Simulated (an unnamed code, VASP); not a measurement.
# Cross-check of CaF2 (Fluorite) between VASP and the unnamed code

One calculation is typed for both programs; each brings its own data sets and cutoff. How far apart do they land?

Main program and level: unnamed code; plane waves, with VASP 6.6.1 beside it; relaxation of cell and atoms at r2SCAN with rVV10.

## (1) Set-up

It takes space group Fm-3m (No. 225, cubic). The conventional cell has a = 5.462 Å, b = 5.462 Å, c = 5.462 Å, α = 90.00°, β = 90.00°, γ = 90.00°. Nearest to Ca lie 8 F at 2.37 Å. Nearest to F lie 4 Ca at 2.37 Å. Farther neighbours and most contacts between anions are not listed.

## (2) VASP: relaxation of cell and atoms, r2SCAN with rVV10

The relaxed volume is the usual yardstick between codes: its relative difference is about their pressure difference at one cell divided by the bulk modulus.

Lines of VASP's logs that name or quote its potential files are left out.

The input, INCAR:

```
SYSTEM = CaF2
PREC = Accurate
ENCUT = 560
EDIFF = 1E-06
NELM = 100
ISMEAR = -1
SIGMA = 0.05
LREAL = .FALSE.
ALGO = Normal
METAGGA = R2SCAN
LUSE_VDW = .TRUE.
IVDW_NL = 2
BPARAM = 11.95
CPARAM = 0.0093
LASPH = .TRUE.
NBANDS = 18
LORBIT = 11
LWAVE = .FALSE.
LCHARG = .FALSE.
KPAR = 4
IBRION = 2
NSW = 60
ISIF = 3
EDIFFG = -0.01
```

The input, POSCAR:

```
CaF2
1.0
    0.0000000000      2.7310000000      2.7310000000
    2.7310000000      0.0000000000      2.7310000000
    2.7310000000      2.7310000000      0.0000000000
Ca F
1 2
Direct
    0.0000000000      0.0000000000      0.0000000000
    0.2500000000      0.2500000000      0.2500000000
    0.7500000000      0.7500000000      0.7500000000
```

The input, KPOINTS:

```
Automatic mesh
0
Gamma
8 8 8
0 0 0
```

Potentials, in the order of the species: Ca_sv and F (PBE family, release 64).

On the command line:

```bash
$ mpirun -np 4 vasp_std
```

Numbers of over 12 decimals in the logs are rounded to 6 here.

Output:

```text
[banner, memory and clock lines left out]
running    4 mpi-ranks, on    1 nodes
 distrk:  each k-point on    1 cores,    4 groups
 distr:  one band on    1 cores,    1 groups

 POSCAR found type information on POSCAR CaF
 POSCAR found :  2 types and       3 ions
|                                                                             |
|               ----> ADVICE to this user running VASP <----                  |
|                                                                             |
|     You have switched on vdW-DFT.                                           |
|     This routine was written and supplied by Jiri Klimes. We recommend      |
|     that you carefully read and cite the following publications:            |
|       J. Klimes, D.R. Bowler, A. Michelides                                 |
|          J. Phys.: Cond Matt. 22 022201 (2010)                              |
|       J. Klimes, D.R. Bowler, A. Michelides                                 |
|          Phys. Rev. B. 83, 195131 (2011)                                    |
|     and references therein.                                                 |
|                                                                             |

|                                                                             |
|               ----> ADVICE to this user running VASP <----                  |
|                                                                             |
|     You enforced a specific xc type in the INCAR file but a different       |
|     [... a line on the potential file left out ...]
|     I HOPE YOU KNOW WHAT YOU ARE DOING!                                     |
|                                                                             |

 LDA part: xc-table for (None), standard interpolation
 POSCAR, INCAR and KPOINTS ok, starting setup
 FFT: planning ... GRIDC
 FFT: planning ... GRID_SOFT
 FFT: planning ... GRID
 WAVECAR not read
 entering main loop
       N       E                     dE             d eps       ncg     rms          rms(c)
Total rVV10 correction in eV:      0.6678773    24.0018682
Total rVV10 correction in eV:      0.6678773    24.0018682
Total rVV10 correction in eV:      0.6678773    24.0018682
Total rVV10 correction in eV:      0.6678773    24.0018682
DAV:   1     0.225206993168E+03    0.22521E+03   -0.14370E+04  1044   0.146E+03
DAV:   2    -0.212507658845E+02   -0.24646E+03   -0.23834E+03  1272   0.385E+02
DAV:   3    -0.325542070644E+02   -0.11303E+02   -0.11270E+02  1204   0.900E+01
DAV:   4    -0.330007050580E+02   -0.44650E+00   -0.44584E+00  1730   0.132E+01
DAV:   5    -0.330039735929E+02   -0.32685E-02   -0.32682E-02  1178   0.129E+00    0.695E+00
Total rVV10 correction in eV:      0.7030154    24.0018668
Total rVV10 correction in eV:      0.7030154    24.0018668
Total rVV10 correction in eV:      0.7030154    24.0018668
Total rVV10 correction in eV:      0.7030154    24.0018668
DAV:   6    -0.251768211504E+02    0.78272E+01   -0.27100E+00  1400   0.156E+01    0.300E+00
Total rVV10 correction in eV:      0.7345630    24.0018669
Total rVV10 correction in eV:      0.7345630    24.0018669
Total rVV10 correction in eV:      0.7345630    24.0018669
Total rVV10 correction in eV:      0.7345630    24.0018669
DAV:   7    -0.251972497895E+02   -0.20429E-01   -0.10550E+00  1196   0.744E+00    0.203E+00
Total rVV10 correction in eV:      0.7390527    24.0018669
Total rVV10 correction in eV:      0.7390527    24.0018669
Total rVV10 correction in eV:      0.7390527    24.0018669
Total rVV10 correction in eV:      0.7390527    24.0018669
DAV:   8    -0.252281437528E+02   -0.30894E-01   -0.55012E-01  1090   0.605E+00    0.132E+00
Total rVV10 correction in eV:      0.7571679    24.0018669
Total rVV10 correction in eV:      0.7571679    24.0018669
Total rVV10 correction in eV:      0.7571679    24.0018669
Total rVV10 correction in eV:      0.7571679    24.0018669
DAV:   9    -0.251929736106E+02    0.35170E-01   -0.19317E-01  1098   0.337E+00    0.974E-02
Total rVV10 correction in eV:      0.7574838    24.0018669
Total rVV10 correction in eV:      0.7574838    24.0018669
Total rVV10 correction in eV:      0.7574838    24.0018669
Total rVV10 correction in eV:      0.7574838    24.0018669
DAV:  10    -0.251931446173E+02   -0.17101E-03   -0.51451E-03  1386   0.731E-01    0.127E-01
Total rVV10 correction in eV:      0.7577568    24.0018669
Total rVV10 correction in eV:      0.7577568    24.0018669
Total rVV10 correction in eV:      0.7577568    24.0018669
Total rVV10 correction in eV:      0.7577568    24.0018669
DAV:  11    -0.251930329241E+02    0.11169E-03   -0.22036E-03  1118   0.361E-01    0.377E-02
Total rVV10 correction in eV:      0.7581933    24.0018669
Total rVV10 correction in eV:      0.7581933    24.0018669
Total rVV10 correction in eV:      0.7581933    24.0018669
Total rVV10 correction in eV:      0.7581933    24.0018669
DAV:  12    -0.251930040650E+02    0.28859E-04   -0.14965E-04  1240   0.102E-01    0.399E-03
Total rVV10 correction in eV:      0.7582465    24.0018669
Total rVV10 correction in eV:      0.7582465    24.0018669
Total rVV10 correction in eV:      0.7582465    24.0018669
Total rVV10 correction in eV:      0.7582465    24.0018669
DAV:  13    -0.251930039447E+02    0.12028E-06   -0.91952E-06  1354   0.244E-02
Total rVV10 correction in eV:      0.7582158    24.0018669
[...]
Total rVV10 correction in eV:      0.7590541    24.0018669
Total rVV10 correction in eV:      0.7590541    24.0018669
Total rVV10 correction in eV:      0.7590541    24.0018669
Total rVV10 correction in eV:      0.7590541    24.0018669
DAV:   1    -0.252905122178E+02   -0.97508E-01   -0.21547E+00  1132   0.143E+01    0.231E+00
Total rVV10 correction in eV:      0.7535780    24.0018664
Total rVV10 correction in eV:      0.7535780    24.0018664
Total rVV10 correction in eV:      0.7535780    24.0018664
Total rVV10 correction in eV:      0.7535780    24.0018664
DAV:   2    -0.252056819463E+02    0.84830E-01   -0.33288E-01  1100   0.461E+00    0.608E-01
Total rVV10 correction in eV:      0.7530646    24.0018664
Total rVV10 correction in eV:      0.7530646    24.0018664
Total rVV10 correction in eV:      0.7530646    24.0018664
Total rVV10 correction in eV:      0.7530646    24.0018664
DAV:   3    -0.251976662994E+02    0.80156E-02   -0.13224E-02  1360   0.131E+00    0.245E-01
Total rVV10 correction in eV:      0.7527651    24.0018664
Total rVV10 correction in eV:      0.7527651    24.0018664
Total rVV10 correction in eV:      0.7527651    24.0018664
Total rVV10 correction in eV:      0.7527651    24.0018664
DAV:   4    -0.251963308421E+02    0.13355E-02   -0.74251E-03  1634   0.715E-01    0.706E-02
Total rVV10 correction in eV:      0.7527631    24.0018664
Total rVV10 correction in eV:      0.7527631    24.0018664
Total rVV10 correction in eV:      0.7527631    24.0018664
Total rVV10 correction in eV:      0.7527631    24.0018664
DAV:   5    -0.251963351630E+02   -0.43210E-05   -0.99256E-05  1168   0.989E-02    0.691E-02
Total rVV10 correction in eV:      0.7527752    24.0018664
Total rVV10 correction in eV:      0.7527752    24.0018664
Total rVV10 correction in eV:      0.7527752    24.0018664
Total rVV10 correction in eV:      0.7527752    24.0018664
DAV:   6    -0.251964349642E+02   -0.99801E-04   -0.52384E-05  1408   0.819E-02    0.352E-02
Total rVV10 correction in eV:      0.7527892    24.0018664
Total rVV10 correction in eV:      0.7527892    24.0018664
Total rVV10 correction in eV:      0.7527892    24.0018664
Total rVV10 correction in eV:      0.7527892    24.0018664
DAV:   7    -0.251965503084E+02   -0.11534E-03   -0.11875E-04  1688   0.696E-02    0.163E-02
Total rVV10 correction in eV:      0.7527450    24.0018664
Total rVV10 correction in eV:      0.7527450    24.0018664
Total rVV10 correction in eV:      0.7527450    24.0018664
Total rVV10 correction in eV:      0.7527450    24.0018664
DAV:   8    -0.251965571901E+02   -0.68818E-05   -0.20754E-06  1480   0.107E-02    0.116E-02
Total rVV10 correction in eV:      0.7527079    24.0018664
Total rVV10 correction in eV:      0.7527079    24.0018664
Total rVV10 correction in eV:      0.7527079    24.0018664
Total rVV10 correction in eV:      0.7527079    24.0018664
DAV:   9    -0.251965592944E+02   -0.21043E-05   -0.31912E-06  1582   0.141E-02    0.447E-03
Total rVV10 correction in eV:      0.7526940    24.0018664
Total rVV10 correction in eV:      0.7526940    24.0018664
Total rVV10 correction in eV:      0.7526940    24.0018664
Total rVV10 correction in eV:      0.7526940    24.0018664
DAV:  10    -0.251965593272E+02   -0.32795E-07   -0.31009E-07   536   0.655E-03
Total rVV10 correction in eV:      0.7526878    24.0018664
Total rVV10 correction in eV:      0.7526878    24.0018664
Total rVV10 correction in eV:      0.7526878    24.0018664
Total rVV10 correction in eV:      0.7526878    24.0018664
Total rVV10 correction in eV:      0.7526842    24.0018664
Total rVV10 correction in eV:      0.7526842    24.0018664
Total rVV10 correction in eV:      0.7526842    24.0018664
Total rVV10 correction in eV:      0.7526842    24.0018664
   2 F= -.25196559E+02 E0= -.25196559E+02  d E =-.355538E-02
 trial-energy change:   -0.003555  1 .order   -0.003715   -0.008787    0.001357
 step:   0.8545(harm=  0.8663)  dis= 0.00000  next Energy=   -25.196658 (dE=-0.365E-02)
 bond charge predicted
       N       E                     dE             d eps       ncg     rms          rms(c)
Total rVV10 correction in eV:      0.7525652    24.0018664
Total rVV10 correction in eV:      0.7525652    24.0018664
Total rVV10 correction in eV:      0.7525652    24.0018664
Total rVV10 correction in eV:      0.7525652    24.0018664
DAV:   1    -0.251986237271E+02   -0.20644E-02   -0.45854E-02  1132   0.209E+00    0.334E-01
Total rVV10 correction in eV:      0.7533548    24.0018664
Total rVV10 correction in eV:      0.7533548    24.0018664
Total rVV10 correction in eV:      0.7533548    24.0018664
Total rVV10 correction in eV:      0.7533548    24.0018664
DAV:   2    -0.251968471862E+02    0.17765E-02   -0.70422E-03  1104   0.667E-01    0.886E-02
Total rVV10 correction in eV:      0.7534354    24.0018664
Total rVV10 correction in eV:      0.7534354    24.0018664
Total rVV10 correction in eV:      0.7534354    24.0018664
Total rVV10 correction in eV:      0.7534354    24.0018664
DAV:   3    -0.251966805175E+02    0.16667E-03   -0.27947E-04  1376   0.190E-01    0.356E-02
Total rVV10 correction in eV:      0.7534846    24.0018664
Total rVV10 correction in eV:      0.7534846    24.0018664
Total rVV10 correction in eV:      0.7534846    24.0018664
Total rVV10 correction in eV:      0.7534846    24.0018664
DAV:   4    -0.251966513551E+02    0.29162E-04   -0.15426E-04  1664   0.104E-01    0.101E-02
Total rVV10 correction in eV:      0.7534850    24.0018664
Total rVV10 correction in eV:      0.7534850    24.0018664
Total rVV10 correction in eV:      0.7534850    24.0018664
Total rVV10 correction in eV:      0.7534850    24.0018664
DAV:   5    -0.251966512714E+02    0.83669E-07   -0.20581E-06  1080   0.144E-02
Total rVV10 correction in eV:      0.7535041    24.0018664
Total rVV10 correction in eV:      0.7535041    24.0018664
Total rVV10 correction in eV:      0.7535041    24.0018664
Total rVV10 correction in eV:      0.7535041    24.0018664
Total rVV10 correction in eV:      0.7534846    24.0018664
Total rVV10 correction in eV:      0.7534846    24.0018664
Total rVV10 correction in eV:      0.7534846    24.0018664
Total rVV10 correction in eV:      0.7534846    24.0018664
   3 F= -.25196651E+02 E0= -.25196651E+02  d E =-.364733E-02
 curvature:  -0.43 expect dE=-0.146E-06 dE for cont linesearch -0.146E-06
 trial: gam= 0.00000 g(F)=  0.182E-47 g(S)=  0.341E-06 ort =-0.547E-04 (trialstep = 0.971E+00)
 search vector abs. value=  0.341E-06
 reached required accuracy - stopping structural energy minimisation
```

Parts of OUTCAR (step 2):

```text
ion  position               nearest neighbor table
   1  0.000  0.000  0.000-   3 2.37   3 2.37   3 2.37   2 2.37   3 2.37   2 2.37   2 2.37   2 2.37

  LATTYP: Found a face centered cubic cell.
 ALAT       =     5.4620000000

 Subroutine GETGRP returns: Found 48 space group operations
 (whereof 48 operations were pure point group operations)

The static configuration has the point symmetry O_h .

 Found     29 irreducible k-points:

   k-points           NKPTS =     29   k-points in BZ     NKDIM =     29   number of bands    NBANDS=     18

   dimension x,y,z NGX =    30 NGY =   30 NGZ =   30
   dimension x,y,z NGXF=    60 NGYF=   60 NGZF=   60

   ENCUT  =  560.0 eV  41.16 Ry    6.42 a.u.   7.45  7.45  7.45*2*pi/ulx,y,z

   NELECT =      24.0000    total number of electrons

 k-points in reciprocal lattice and weights: Automatic mesh
   0.00000000  0.00000000  0.00000000       0.002
   0.12500000  0.00000000  0.00000000       0.016
   0.25000000  0.00000000  0.00000000       0.016
   0.37500000  0.00000000  0.00000000       0.016
   0.50000000  0.00000000  0.00000000       0.008
   0.12500000  0.12500000  0.00000000       0.012
   0.25000000  0.12500000  0.00000000       0.047
   0.37500000  0.12500000  0.00000000       0.047
   0.50000000  0.12500000  0.00000000       0.047
[...]
-0.37500000  0.50000000  0.12500000       0.023
  -0.25000000  0.50000000  0.25000000       0.012

 average (electrostatic) potential at core
       1 -49.5515       2 -81.2231       3 -81.2231

 E-fermi :  -0.3244

 k-point     1 :       0.0000    0.0000    0.0000
  band No.  band energies     occupation
    ...
      8      -3.6194      2.00000
      9      -3.6194      2.00000
     10      -1.7206      2.00000
     11      -1.7206      2.00000
     12      -1.7206      2.00000
     13       6.4580      0.00000
     14       8.6075      0.00000
     15       8.6075      0.00000
     16      10.8538      0.00000
     17      10.8538      0.00000
    ...

 k-point     2 :       0.1250    0.0000    0.0000
  band No.  band energies     occupation
    ...
      8      -3.5472      2.00000
      9      -3.4882      2.00000
     10      -1.9009      2.00000
     11      -1.7927      2.00000
     12      -1.7927      2.00000
     13       6.8573      0.00000
     14       8.6367      0.00000
     15       8.6367      0.00000
     16      10.6966      0.00000
     17      10.8108      0.00000
    ...

 k-point     3 :       0.2500    0.0000    0.0000
  band No.  band energies     occupation
    ...
      8      -3.3577      2.00000
      9      -3.1779      2.00000
     10      -2.2812      2.00000
     11      -1.9767      2.00000
     12      -1.9767      2.00000
     13       7.7623      0.00000
     14       8.7070      0.00000
     15       8.7070      0.00000
     16      10.4300      0.00000
     17      10.7078      0.00000
    ...

  Total        0.0026579      0.0026579      0.0026579      0.0000000      0.0000000      0.0000000
  in kB        0.1063956      0.1063956      0.1063956      0.0000000      0.0000000      0.0000000
  external PRESSURE =       0.1063956 kB  Pullay stress =       0.0000000 kB

  energy-cutoff  :      560.00
  volume of cell :       40.03
      direct lattice vectors                 reciprocal lattice vectors
    -0.000000000  2.714984135  2.714984135    -0.184163139  0.184163139  0.184163139
     2.714984135  0.000000000  2.714984135     0.184163139 -0.184163139  0.184163139
     2.714984135  2.714984135 -0.000000000     0.184163139  0.184163139 -0.184163139

 POSITION                                       TOTAL-FORCE (eV/Angst)
 -----------------------------------------------------------------------------------
      0.00000      0.00000      0.00000         0.000000      0.000000     -0.000000
      1.35749      1.35749      1.35749         0.000000      0.000000     -0.000000
      4.07248      4.07248      4.07248        -0.000000     -0.000000      0.000000
 -----------------------------------------------------------------------------------
    total drift:                                0.000000     -0.000000      0.000000

  FREE ENERGIE OF THE ION-ELECTRON SYSTEM (eV)
  ---------------------------------------------------
  free  energy   TOTEN  =       -25.1966512714 eV

  energy  without entropy=      -25.1966512714  energy(sigma->0) =      -25.19665127

 reached required accuracy - stopping structural energy minimisation

 total charge
# of ion       s       p       d       tot
------------------------------------------
    1        2.019   5.872   0.203   8.094
    2        1.734   4.418   0.000   6.151
    3        1.734   4.418   0.000   6.151
--------------------------------------------------
tot          5.486  14.708   0.203  20.397

[... 3 further parts left out ...]
```

CONTCAR:

```
CaF2
   1.00000000000000
    -0.0000000000000000    2.7149841347110493    2.7149841347110493
     2.7149841347110493    0.0000000000000000    2.7149841347110493
     2.7149841347110493    2.7149841347110493   -0.0000000000000000
  Ca              F
     1     2
Direct
     0.0000000000000000    0.0000000000000000    0.0000000000000000
     0.2500000000000000    0.2500000000000000    0.2500000000000000
     0.7500000000000000    0.7500000000000000    0.7500000000000000
```

The run keeps the 48 symmetry operations of its start, so it cannot find a distortion of lower symmetry.

(Part 1 of 2 ends here.)

[Lines on the potential files, build, host, timing and source positions are cut from VASP's logs without a mark.]

[Logs are printed without paths, hosts, clocks, repeated set-up lines and the standing remarks that a program may print on its own settings, such as how far it seeks lower states.]

[Hosts, paths, dates, database ids (printed as entryN), source tags and the programs' standing remarks are cut or masked in the printed files.]
